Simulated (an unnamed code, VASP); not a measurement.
# Cross-check of SiC between VASP and the unnamed code, part 3 of 3

Wanted: the spread between two codes on one cell, functional and k mesh. The cell is taken from a series of runs on this material, whose earlier steps may have relaxed, scaled, displaced or heated it; both programs get it as it stands.

VASP 6.6.1 and the unnamed code.

So far: Set-up; the unnamed code: zone-centre phonons, LDA; VASP: zone-centre phonons, LDA.

### Step 3. VASP: zone-centre phonons, LDA (continued)

Level of this step: LDA; plane waves and PAW (C, Si) (VASP).

Numbers of over 12 decimals in the logs are rounded to 6 here.

OUTCAR, selected parts (step 3):

```text
ion  position               nearest neighbor table
   1  0.667  0.333  0.751-   7 1.83   7 1.83   7 1.83   5 1.87
   2  0.333  0.667  0.251-   8 1.83   8 1.83   8 1.83   6 1.87
   3  1.000  1.000  0.502-   6 1.83   6 1.83   6 1.83   7 1.87
   4  1.000  1.000  0.002-   5 1.83   5 1.83   5 1.83   8 1.87
   5  0.667  0.333  0.937-   4 1.83   4 1.83   4 1.83   1 1.87   8 3.05   8 3.05   8 3.05   7 3.05
                             7 3.05   7 3.05
   6  0.333  0.667  0.437-   3 1.83   3 1.83   3 1.83   2 1.87   7 3.05   7 3.05   7 3.05   8 3.05
                             8 3.05   8 3.05
   7  1.000  1.000  0.687-   1 1.83   1 1.83   1 1.83   3 1.87   6 3.05   6 3.05   6 3.05   5 3.05
                             5 3.05   5 3.05
   8  1.000  1.000  0.187-   2 1.83   2 1.83   2 1.83   4 1.87   5 3.05   5 3.05   5 3.05   6 3.05
                             6 3.05   6 3.05

  LATTYP: Found a hexagonal cell.
 ALAT       =     2.9667477015
 C/A-ratio  =     3.3980435127

 Subroutine GETGRP returns: Found 12 space group operations
 (whereof  6 operations were pure point group operations)

The static configuration has the point symmetry C_3v.
 The point group associated with its full space group is C_6v.

 Found     36 irreducible k-points:

   k-points           NKPTS =     36   k-points in BZ     NKDIM =     36   number of bands    NBANDS=     24

   dimension x,y,z NGX =    24 NGY =   24 NGZ =   84
   dimension x,y,z NGXF=    48 NGYF=   48 NGZF=  168

   ENCUT  =  600.0 eV  44.10 Ry    6.64 a.u.   5.93  5.93 20.13*2*pi/ulx,y,z

   NELECT =      32.0000    total number of electrons

 k-points in reciprocal lattice and weights: Automatic mesh
   0.00000000  0.00000000  0.00000000       0.003
   0.11111111  0.00000000  0.00000000       0.019
   0.22222222  0.00000000  0.00000000       0.019
   0.33333333  0.00000000  0.00000000       0.019
   0.44444444  0.00000000  0.00000000       0.019
   0.11111111  0.11111111  0.00000000       0.019
   0.22222222  0.11111111  0.00000000       0.037
   0.33333333  0.11111111  0.00000000       0.037
   0.44444444  0.11111111  0.00000000       0.019
[...]
0.33333333  0.22222222  0.50000000       0.037
   0.33333333  0.33333333  0.50000000       0.006

 average (electrostatic) potential at core
       1 -47.9389       2 -47.9389       3 -47.9854       4 -47.9854       5 -80.9163
       6 -80.9163       7 -80.8749       8 -80.8749

   1 f  =   28.705263 THz   180.360489 2PiTHz  957.504521 cm-1   118.715377 meV
             X         Y         Z           dx          dy          dz
      1.483374  0.856426  7.571095    -0.000000   -0.000000    0.179727
     -0.000000  1.712853  2.530526    -0.000000   -0.000000   -0.179727
      1.483374  2.569279  5.055783     0.000000    0.000000    0.589138
      1.483374  2.569279  0.015214    -0.000000   -0.000000   -0.589138
      1.483374  0.856426  9.443514     0.000000    0.000000    0.186448
     -0.000000  1.712853  4.402945    -0.000000   -0.000000   -0.186448
      1.483374  2.569279  6.922951    -0.000000   -0.000000   -0.293005
      1.483374  2.569279  1.882382     0.000000    0.000000    0.293005

   2 f  =   28.455330 THz   178.790108 2PiTHz  949.167625 cm-1   117.681734 meV
             X         Y         Z           dx          dy          dz
      1.483374  0.856426  7.571095    -0.000000   -0.000000   -0.587255
     -0.000000  1.712853  2.530526    -0.000000    0.000000    0.587255
      1.483374  2.569279  5.055783     0.000000    0.000000    0.181349
      1.483374  2.569279  0.015214    -0.000000    0.000000   -0.181349
      1.483374  0.856426  9.443514     0.000000   -0.000000    0.292960
     -0.000000  1.712853  4.402945    -0.000000   -0.000000   -0.292960
      1.483374  2.569279  6.922951    -0.000000   -0.000000    0.190836
      1.483374  2.569279  1.882382     0.000000   -0.000000   -0.190836

   3 f  =   26.096207 THz   163.967305 2PiTHz  870.475769 cm-1   107.925192 meV
             X         Y         Z           dx          dy          dz
      1.483374  0.856426  7.571095     0.000000   -0.000000    0.477880
     -0.000000  1.712853  2.530526    -0.000000    0.000000    0.477880
      1.483374  2.569279  5.055783    -0.000000   -0.000000   -0.519712
      1.483374  2.569279  0.015214    -0.000000   -0.000000   -0.519712
      1.483374  0.856426  9.443514     0.000000    0.000000    0.037726
     -0.000000  1.712853  4.402945     0.000000    0.000000    0.037726
      1.483374  2.569279  6.922951    -0.000000    0.000000   -0.010345
      1.483374  2.569279  1.882382     0.000000   -0.000000   -0.010345

   4 f  =   25.754492 THz   161.820245 2PiTHz  859.077379 cm-1   106.511972 meV
             X         Y         Z           dx          dy          dz
      1.483374  0.856426  7.571095     0.339901   -0.238473   -0.000000
     -0.000000  1.712853  2.530526     0.339901   -0.238473   -0.000000
      1.483374  2.569279  5.055783     0.345219   -0.242204    0.000000
      1.483374  2.569279  0.015214     0.345219   -0.242204    0.000000
      1.483374  0.856426  9.443514    -0.224826    0.157737   -0.000000
     -0.000000  1.712853  4.402945    -0.224826    0.157737   -0.000000
      1.483374  2.569279  6.922951    -0.223186    0.156586    0.000000
      1.483374  2.569279  1.882382    -0.223186    0.156586   -0.000000

   5 f  =   25.754492 THz   161.820245 2PiTHz  859.077379 cm-1   106.511972 meV
             X         Y         Z           dx          dy          dz
      1.483374  0.856426  7.571095     0.238473    0.339901    0.000000
     -0.000000  1.712853  2.530526     0.238473    0.339901    0.000000
      1.483374  2.569279  5.055783     0.242204    0.345219   -0.000000
      1.483374  2.569279  0.015214     0.242204    0.345219   -0.000000
      1.483374  0.856426  9.443514    -0.157737   -0.224826    0.000000
     -0.000000  1.712853  4.402945    -0.157737   -0.224826    0.000000
      1.483374  2.569279  6.922951    -0.156586   -0.223186   -0.000000
      1.483374  2.569279  1.882382    -0.156586   -0.223186    0.000000

   6 f  =   25.412156 THz   159.669283 2PiTHz  847.658268 cm-1   105.096184 meV
             X         Y         Z           dx          dy          dz
      1.483374  0.856426  7.571095    -0.394390    0.276702   -0.000000
     -0.000000  1.712853  2.530526     0.394390   -0.276702    0.000000
      1.483374  2.569279  5.055783     0.294262   -0.206453    0.000000
      1.483374  2.569279  0.015214    -0.294262    0.206453    0.000000
      1.483374  0.856426  9.443514     0.205649   -0.144283   -0.000000
     -0.000000  1.712853  4.402945    -0.205649    0.144283   -0.000000
      1.483374  2.569279  6.922951     0.225039   -0.157887    0.000000
      1.483374  2.569279  1.882382    -0.225039    0.157887   -0.000000

   7 f  =   25.412156 THz   159.669283 2PiTHz  847.658268 cm-1   105.096184 meV
             X         Y         Z           dx          dy          dz
      1.483374  0.856426  7.571095    -0.276702   -0.394390    0.000000
     -0.000000  1.712853  2.530526     0.276702    0.394390    0.000000
      1.483374  2.569279  5.055783     0.206453    0.294262   -0.000000
      1.483374  2.569279  0.015214    -0.206453   -0.294262   -0.000000
      1.483374  0.856426  9.443514     0.144283    0.205649   -0.000000
     -0.000000  1.712853  4.402945    -0.144283   -0.205649    0.000000
      1.483374  2.569279  6.922951     0.157887    0.225039    0.000000
      1.483374  2.569279  1.882382    -0.157887   -0.225039    0.000000

   8 f  =   25.229736 THz   158.523104 2PiTHz  841.573394 cm-1   104.341756 meV
             X         Y         Z           dx          dy          dz
      1.483374  0.856426  7.571095    -0.292371    0.205127    0.000000
     -0.000000  1.712853  2.530526     0.292371   -0.205127    0.000000
      1.483374  2.569279  5.055783    -0.393405    0.276013   -0.000000
      1.483374  2.569279  0.015214     0.393405   -0.276013   -0.000000
      1.483374  0.856426  9.443514    -0.226297    0.158770    0.000000
     -0.000000  1.712853  4.402945     0.226297   -0.158770   -0.000000
      1.483374  2.569279  6.922951     0.208825   -0.146511    0.000000
      1.483374  2.569279  1.882382    -0.208825    0.146511   -0.000000

   9 f  =   25.229736 THz   158.523104 2PiTHz  841.573394 cm-1   104.341756 meV
             X         Y         Z           dx          dy          dz
      1.483374  0.856426  7.571095    -0.205127   -0.292371   -0.000000
     -0.000000  1.712853  2.530526     0.205127    0.292371   -0.000000
      1.483374  2.569279  5.055783    -0.276013   -0.393405    0.000000
      1.483374  2.569279  0.015214     0.276013    0.393405    0.000000
      1.483374  0.856426  9.443514    -0.158770   -0.226297   -0.000000
     -0.000000  1.712853  4.402945     0.158770    0.226297    0.000000
      1.483374  2.569279  6.922951     0.146511    0.208825    0.000000
      1.483374  2.569279  1.882382    -0.146511   -0.208825    0.000000

  10 f  =   24.991258 THz   157.024704 2PiTHz  833.618629 cm-1   103.355491 meV
             X         Y         Z           dx          dy          dz
      1.483374  0.856426  7.571095     0.352719   -0.247462    0.000000
     -0.000000  1.712853  2.530526     0.352719   -0.247462    0.000000
      1.483374  2.569279  5.055783    -0.348199    0.244291   -0.000000
      1.483374  2.569279  0.015214    -0.348199    0.244291   -0.000000
      1.483374  0.856426  9.443514     0.209962   -0.147306   -0.000000
     -0.000000  1.712853  4.402945     0.209962   -0.147306   -0.000000
      1.483374  2.569279  6.922951    -0.212917    0.149380   -0.000000
      1.483374  2.569279  1.882382    -0.212917    0.149380   -0.000000

  11 f  =   24.991258 THz   157.024704 2PiTHz  833.618629 cm-1   103.355491 meV
             X         Y         Z           dx          dy          dz
      1.483374  0.856426  7.571095     0.247462    0.352719   -0.000000
     -0.000000  1.712853  2.530526     0.247462    0.352719   -0.000000
      1.483374  2.569279  5.055783    -0.244291   -0.348199    0.000000
      1.483374  2.569279  0.015214    -0.244291   -0.348199    0.000000
    [... 145 further lines ...]
      1.483374  2.569279  6.922951     0.132044    0.397083    0.000000
      1.483374  2.569279  1.882382     0.132044    0.397083    0.000000

 MACROSCOPIC STATIC DIELECTRIC TENSOR IONIC CONTRIBUTION
 ------------------------------------------------------
           3.065127    -0.000000     0.000000
          -0.000000     3.065127    -0.000000
           0.000000    -0.000000     3.675232
 ------------------------------------------------------

 ELASTIC MODULI CONTR FROM IONIC RELAXATION (kBar)
 Direction    XX          YY          ZZ          XY          YZ          ZX
 --------------------------------------------------------------------------------
 XX        -820.4209    374.7829    286.8190      0.0000     -0.0000      0.0000
 YY         374.7829   -820.4209    286.8190      0.0000      0.0000     -0.0000
 ZZ         286.8190    286.8190   -370.0134     -0.0000     -0.0000      0.0000
 XY           0.0000      0.0000     -0.0000   -597.6019      0.0000      0.0000
 YZ          -0.0000      0.0000     -0.0000      0.0000   -230.2814      0.0000
 ZX           0.0000     -0.0000      0.0000      0.0000      0.0000   -241.9372
 --------------------------------------------------------------------------------

 PIEZOELECTRIC TENSOR IONIC CONTR  for field in x, y, z        (C/m^2)
          XX          YY          ZZ          XY          YZ          ZX
  --------------------------------------------------------------------------------
  x    -0.00000     0.00000    -0.00000    -0.00000    -0.00000     0.80970
  y     0.00000    -0.00000     0.00000    -0.00000     0.78983    -0.00000
  z     0.85086     0.85086    -1.09607    -0.00000    -0.00000     0.00000
```

### Step 4. Differences

Known differences besides the potentials themselves: fixed occupations in the unnamed code, narrow Gaussian smearing in VASP; VASP's response is taken on the typed mesh, the unnamed code refines its own for the field response alone; the cutoff is 420 eV in the unnamed code and 600 eV in VASP; VASP's log shows a relativistic correction to its local exchange, the unnamed code's none. Total energies have different zeros and are not compared.

The two programs side by side:

| quantity | unnamed code | VASP | difference |
| --- | --- | --- | --- |
| ε∞ xx | 6.80 | 6.87 | -1.01 % |
| ε∞ yy | 6.80 | 6.87 | -1.01 % |
| ε∞ zz | 7.34 | 7.35 | -0.08 % |
| Born charge of C1 (mean of the diagonal) (e) | -2.77 | -2.76 | -0.01 |
| Born charge of Si5 (mean of the diagonal) (e) | 2.73 | 2.72 | +0.01 |
| optical mode 1 to 2 (cm⁻¹) | 190.1 | 190.4 | -0.20 % |
| optical mode 3 to 4 (cm⁻¹) | 197.1 | 197.5 | -0.22 % |
| optical mode 5 to 6 (cm⁻¹) | 255.7 | 256.4 | -0.25 % |
| optical mode 7 (cm⁻¹) | 411.0 | 411.4 | -0.09 % |
| optical mode 8 (cm⁻¹) | 417.8 | 418.5 | -0.16 % |
| optical mode 9 (cm⁻¹) | 628.0 | 626.8 | +0.18 % |
| optical mode 10 (cm⁻¹) | 815.2 | 814.2 | +0.11 % |
| optical mode 11 to 12 (cm⁻¹) | 834.4 | 833.6 | +0.09 % |
| optical mode 13 to 14 (cm⁻¹) | 842.5 | 841.6 | +0.12 % |
| optical mode 15 to 16 (cm⁻¹) | 848.7 | 847.7 | +0.12 % |
| optical mode 17 to 18 (cm⁻¹) | 859.9 | 859.1 | +0.10 % |
| optical mode 19 (cm⁻¹) | 870.6 | 870.5 | +0.02 % |
| optical mode 20 (cm⁻¹) | 949.9 | 949.2 | +0.07 % |
| optical mode 21 (cm⁻¹) | 958.5 | 957.5 | +0.10 % |

Modes are paired by rising frequency, not by their patterns, so a pair may set unlike modes beside each other; they are those without the splitting of longitudinal modes.

### Step 5. Outcome

```yaml
r_m_s_difference_of_the_optical_zone_centre_modes_each_program_s_sorted_by_frequency_zone_centre_phonons_lda: 0.76 cm⁻¹
difference_in_eps_infinity_xx_zone_centre_phonons_lda: -1.0 %
```

**Reading.** The r.m.s. difference of the optical zone-centre modes, each program's sorted by frequency is 0.76 cm⁻¹ (zone-centre phonons, LDA). Among the rows given in per cent, the largest difference of the zone-centre phonons, LDA pair is in ε∞ xx, -1.0 %. Such differences can come from data sets, numerical settings and the points named under the comparisons, not from the functional's error against experiment.

What the underlying runs cost (LDA, SiC, 8 atoms, k-mesh 9×9×4), on shared hosts:

| program | run | cutoff | hardware | wall time |
| --- | --- | --- | --- | --- |
| VASP | DFPT phonons and dielectric response | 600 eV | 2 MPI ranks of Intel Xeon Platinum 8375C at 2.90GHz (Ice Lake) | not given |
| unnamed code | DFPT phonons | 420 eV | 8 threads of Arm Neoverse N1 | 61 s |

[Lines on the potential files, build, host, timing and source positions are cut from VASP's logs without a mark.]

[Logs are printed without paths, hosts, clocks, repeated set-up lines and the standing remarks that a program may print on its own settings, such as how far it seeks lower states.]

[Hosts, paths, dates, database ids (printed as entryN), source tags and the programs' standing remarks are cut or masked in the printed files.]

[VASP runs that did not converge can be left out without a line of their own.]
